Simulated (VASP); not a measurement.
# Si (I4/mmm) in VASP: notebook, part 2 of 2

VASP 6.6.1. The steps go on from the part before.

## Step 6: Single point, PBE

This run uses another cell than the first one, of 14.35 Å³/atom, 1.116 times its volume.

INCAR reads:

```
SYSTEM = Si
PREC = Accurate
ENCUT = 520
EDIFF = 1E-6
ISMEAR = -1
SIGMA = 0.1
LREAL = .False.
LASPH = .True.
NELM = 100
ALGO = Normal
ISIF = 2
LWAVE = .False.
LCHARG = .True.
GGA = PE
LELF = .True.
LVHAR = .True.
NBANDS = 8
```

KPOINTS reads:

```
regular mesh
0
Gamma
  14 14 14
  0 0 0
```

POSCAR reads:

```
Si
1.0
   -1.6412497209      1.6412497209      1.3319633115
    1.6412497209     -1.6412497209      1.3319633115
    1.6412497209      1.6412497209     -1.3319633115
Si
1
Direct
    0.0000000000      0.0000000000      0.0000000000
```

Potentials or basis: VASP PAW PBE potentials, release 64 (Si).

The run is started by

```console
> cat potpaw_PBE.64/Si/POTCAR > POTCAR
> mpirun -np 1 vasp_std > vasp.out
```

OUTCAR:

```text
SYSTEM = Si
   PREC = Accurate
   ENCUT = 520
   EDIFF = 1E-6
   ISMEAR = -1
   LREAL = .False.
   LASPH = .True.
   NELM = 100
   ISIF = 2
   GGA = PE

 ion  position               nearest neighbor table
   1  0.000  0.000  0.000-

  LATTYP: Found a body centered tetragonal cell.
 ALAT       =     3.2824994418
 C/A-ratio  =     0.8115543263

  Lattice vectors:

 A1 = (  -1.6412497209,   1.6412497209,   1.3319633115)
 A2 = (   1.6412497209,  -1.6412497209,   1.3319633115)
 A3 = (   1.6412497209,   1.6412497209,  -1.3319633115)

Analysis of symmetry for initial positions (statically):
=====================================================================
 Subroutine PRICEL returns:
 Original cell was already a primitive cell.

 Routine SETGRP: Setting up the symmetry group for a
 body centered tetragonal supercell.

 Subroutine GETGRP returns: Found 16 space group operations
 (whereof 16 operations were pure point group operations)
 out of a pool of 16 trial point group operations.

The static configuration has the point symmetry D_4h.

Analysis of symmetry for dynamics (positions and initial velocities):
=====================================================================
 Subroutine PRICEL returns:
 Original cell was already a primitive cell.

 Routine SETGRP: Setting up the symmetry group for a
 body centered tetragonal supercell.

 Subroutine GETGRP returns: Found 16 space group operations
 (whereof 16 operations were pure point group operations)
 out of a pool of 16 trial point group operations.

The dynamic configuration has the point symmetry D_4h.

 Subroutine INISYM returns: Found 16 space group operations
 (whereof 16 operations are pure point group operations),
 and found     1 'primitive' translations

----------------------------------------------------------------------------------------

                                     Primitive cell

  volume of cell :      14.3516

  direct lattice vectors                    reciprocal lattice vectors
    -1.641249721  1.641249721  1.331963312     0.000000000  0.304645901  0.375385715
     1.641249721 -1.641249721  1.331963312     0.304645901  0.000000000  0.375385715
     1.641249721  1.641249721 -1.331963312     0.304645901  0.304645901  0.000000000

  length of vectors
     2.676103054  2.676103054  2.676103054     0.483449646  0.483449646  0.430834365

  position of ions in fractional coordinates (direct lattice)
     0.000000000  0.000000000  0.000000000

  ion indices of the primitive-cell ions
   primitive index   ion index
                 1           1

----------------------------------------------------------------------------------------

 KPOINTS: regular mesh

Automatic generation of k-mesh.
 Grid dimensions read from file:
 generate k-points for:   14   14   14

 Generating k-lattice:

  Cartesian coordinates                     Fractional coordinates (reciprocal lattice)
     0.000000000  0.021760422  0.026813265     0.071428571  0.000000000 -0.000000000
     0.021760422  0.000000000  0.026813265     0.000000000  0.071428571 -0.000000000
     0.021760422  0.021760422  0.000000000     0.000000000  0.000000000  0.071428571

  Length of vectors
     0.034532118  0.034532118  0.030773883

  Shift w.r.t. Gamma in fractional coordinates (k-lattice)
     0.000000000  0.000000000  0.000000000

 Subroutine IBZKPT returns following result:
 ===========================================

 Found    244 irreducible k-points:

 Following reciprocal coordinates:
            Coordinates               Weight
  0.000000  0.000000  0.000000      1.000000
  0.071429  0.000000  0.000000      8.000000
  0.142857  0.000000 -0.000000      8.000000
  0.214286 -0.000000  0.000000      8.000000
  0.285714  0.000000  0.000000      8.000000
  0.357143  0.000000  0.000000      8.000000
[... 16 lines left out ...]
  0.214286  0.142857  0.000000     16.000000
  0.285714  0.142857  0.000000     16.000000
 [... further k-points ...]
   k-points           NKPTS =    244   k-points in BZ     NKDIM =    244   number of bands    NBANDS=      8
   number of dos      NEDOS =    301   number of ions     NIONS =      1
   total plane-waves  NPLWV =   8000
   dimension x,y,z NGX =    20 NGY =   20 NGZ =   20
   dimension x,y,z NGXF=    40 NGYF=   40 NGZF=   40
   ions per type =               1
   NGX,Y,Z   is equivalent  to a cutoff of  12.42, 12.42, 12.42 a.u.
   NGXF,Y,Z  is equivalent  to a cutoff of  24.85, 24.85, 24.85 a.u.
 SYSTEM =  Si
   PREC   = accura    normal or accurate (medium, high low for compatibility)
   ISTART =      0    job   : 0-new  1-cont  2-samecut
   ICHARG =      2    charge: 1-file 2-atom 10-const
   ISPIN  =      1    spin polarized calculation?
   LNONCOLLINEAR =      F non collinear calculations
   LSORBIT =      F    spin-orbit coupling
   LASPH  =      T    aspherical Exc in radial PAW
   ENCUT  =  520.0 eV  38.22 Ry    6.18 a.u.   4.98  4.98  4.98*2*pi/ulx,y,z
   NELM   =    100;   NELMIN=  2; NELMDL= -5     # of ELM steps
   EDIFF  = 0.1E-05   stopping-criterion for ELM
   LREAL  =      F    real-space projection
   EDIFFG = 0.1E-04   stopping-criterion for IOM
   NSW    =      0    number of steps for IOM
   IBRION =     -1    ionic relax: 0-MD 1-quasi-New 2-CG
   NFREE  =      0    steps in history (QN), initial steepest desc. (CG)
   ISIF   =      2    stress and relaxation
   ISYM   =      2    0-nonsym 1-usesym 2-fastsym
   POTIM  = 0.5000    time-step for ionic-motion
   TEBEG  =    0.0;   TEEND  =   0.0 temperature during run
   PSTRESS=    0.0 pullay stress
   NELECT =       4.0000    total number of electrons
   NUPDOWN=      -1.0000    fix difference up-down
   EMIN   =  10.00;   EMAX   =-10.00  energy-range for DOS
   EFERMI =   0.00;   METHOD = LEGACY
   ISMEAR =    -1;   SIGMA  =   0.10  broadening in eV -4-tet -1-fermi 0-gaus
   EFERMI_NEDOS =   21; number of points for ismear=-14 and -15
   IALGO  =     38    algorithm
   IMIX   =      4    mixing-type and parameters
     AMIX     =   0.40;   BMIX     =  1.00
     AMIX_MAG =   1.60;   BMIX_MAG =  1.00
  volume/ion in A,a.u.               =      14.35        96.85
  Fermi-wavevector in a.u.,A,eV,Ry     =   1.069369  2.020815 15.558946  1.143550
  Thomas-Fermi vector in A             =   2.205046
   LORBIT       =      0    0 simple, 1 ext, 2 COOP (PROOUT), +10 PAW based schemes
   GGA     = PE    functional components
   LHFCALC =     F    Hartree Fock is set to
   AEXX    =    0.0000 exact exchange contribution
   IVDW    =     0    specifies the selected vdW correction
   LEPSILON=     F    determine dielectric tensor
   LRPA    =     F    only Hartree local field effects (RPA)
 non-spin polarized calculation
  energy-cutoff  :      520.00
  volume of cell :       14.35
 maximum number of plane-waves:       409
   NGX =  9   NGY =  9   NGZ =  9

 number of electron       4.0000000 magnetization

 Free energy of the ion-electron system (eV)
  ---------------------------------------------------
  ext. energy  EPLUGINS =         0.00000000
  ---------------------------------------------------
  free energy    TOTEN  =        -4.94453927 eV

  energy without entropy =       -4.93001475  energy(sigma->0) =       -4.93727701

 E-fermi :  10.2627     XC(G=0): -11.2167

 val. band max:       10.2448914610   @ k =   0.2143   0.2143   0.0000
 cond. band min:      10.3013078193   @ k =  -0.3571  -0.3571   0.3571
 fundamental gap:      0.0564163583
 Fermi energy:        10.2627153515

 k-point     1 :       0.0000    0.0000    0.0000
  band No.  band energies     occupation
      1      -4.2735      2.00000
      2      19.7455      0.00000
      3      20.1249      0.00000
      4      20.1249      0.00000
      5      23.1122      0.00000
      6      23.7492      0.00000
      7      25.3139      0.00000
      8      25.3139      0.00000

 k-point     2 :       0.0714    0.0000    0.0000
  band No.  band energies     occupation
      1      -4.1002      2.00000
      2      18.4060      0.00000
      3      19.6528      0.00000
      4      21.5255      0.00000
      5      21.7026      0.00000
      6      24.5334      0.00000
      7      24.5526      0.00000
      8      24.8979      0.00000
[... 221 lines left out ...]
 k-point    23 :       0.2143    0.1429    0.0000
  band No.  band energies     occupation
      1      -0.7914      2.00000
      2      11.9397      0.00000
      3      13.9415      0.00000
      4      15.3711      0.00000
      5      20.7841      0.00000
      6      22.4698      0.00000
      7      24.7833      0.00000
      8      27.0604      0.00000

 k-point    24 :       0.2857    0.1429    0.0000
  band No.  band energies     occupation
      1       0.8076      2.00000
      2       9.0616      1.99999
      3      12.7018      0.00000
      4      15.1135      0.00000
      5      20.0695      0.00000
      6      22.2740      0.00000
      7      25.1096      0.00000
      8      29.7970      0.00000

 [... further k-points ...]
[... 5 lines left out ...]
  --------------------------------------------------------------------------------------
  -------------------------------------------------------------------------------------
  Total        0.1156942      0.1156942     -0.0127737      0.0000000      0.0000000      0.0000000
  in kB       12.9157833     12.9157833     -1.4260253      0.0000000      0.0000000      0.0000000
  external PRESSURE =       8.1351805 kB  Pullay stress =       0.0000000 kB

 VOLUME and BASIS-vectors are now :
 -----------------------------------------------------------------------------
  energy-cutoff  :      520.00
  volume of cell :       14.35
      direct lattice vectors                 reciprocal lattice vectors
    -1.641249721  1.641249721  1.331963312     0.000000000  0.304645901  0.375385715
     1.641249721 -1.641249721  1.331963312     0.304645901  0.000000000  0.375385715
     1.641249721  1.641249721 -1.331963312     0.304645901  0.304645901  0.000000000

 POSITION                                       TOTAL-FORCE (eV/Angst)
 -----------------------------------------------------------------------------------
      0.00000      0.00000      0.00000         0.000000      0.000000      0.000000
 -----------------------------------------------------------------------------------
    total drift:                                0.000000      0.000000      0.000000

  FREE ENERGIE OF THE ION-ELECTRON SYSTEM (eV)
  ---------------------------------------------------
  free  energy   TOTEN  =        -4.9445392720 eV

  energy  without entropy=       -4.9300147529  energy(sigma->0) =       -4.93727701
```

stdout:

```text
POSCAR found type information on POSCAR Si
 POSCAR found :  1 types and       1 ions
 scaLAPACK will be used
 LDA part: xc-table for (Slater+PW92), standard interpolation
 POSCAR, INCAR and KPOINTS ok, starting setup
 FFT: planning ... GRIDC
 FFT: planning ... GRID_SOFT
 FFT: planning ... GRID
 WAVECAR not read
 entering main loop
```

It took 16 s on 1 thread of Intel Xeon Platinum 8375C at 2.90GHz (Ice Lake), shared host; peak memory 0.13 GiB.

Results:

```
Free energy            : -4.9445 eV
Pressure               : 0.8 GPa
Band gap on the k mesh : none (metal or under the smearing width)
```

## Step 7: The runs side by side

| cell | gap on the mesh (eV) | pressure (GPa) |
| --- | --- | --- |
| I4/mmm, 12.86 Å³/atom | none | 14.0 |
| I4/mmm, 13.23 Å³/atom | none | 9.9 |
| I4/mmm, 13.61 Å³/atom | none | 6.4 |
| I4/mmm, 13.98 Å³/atom | none | 3.4 |
| I4/mmm, 14.35 Å³/atom | none | 0.8 |

Alike in all rows: task single point; level PBE; potentials or basis VASP PAW PBE potentials, release 64 (Si); no spin polarisation; k mesh 14 × 14 × 14; cutoff (eV) 520; smearing fermi-dirac 0.1 eV.

Every run on the cell as given and a fine mesh finds a metal.

Total energies depend on the potentials used, so only differences within one code and one set of settings carry meaning.
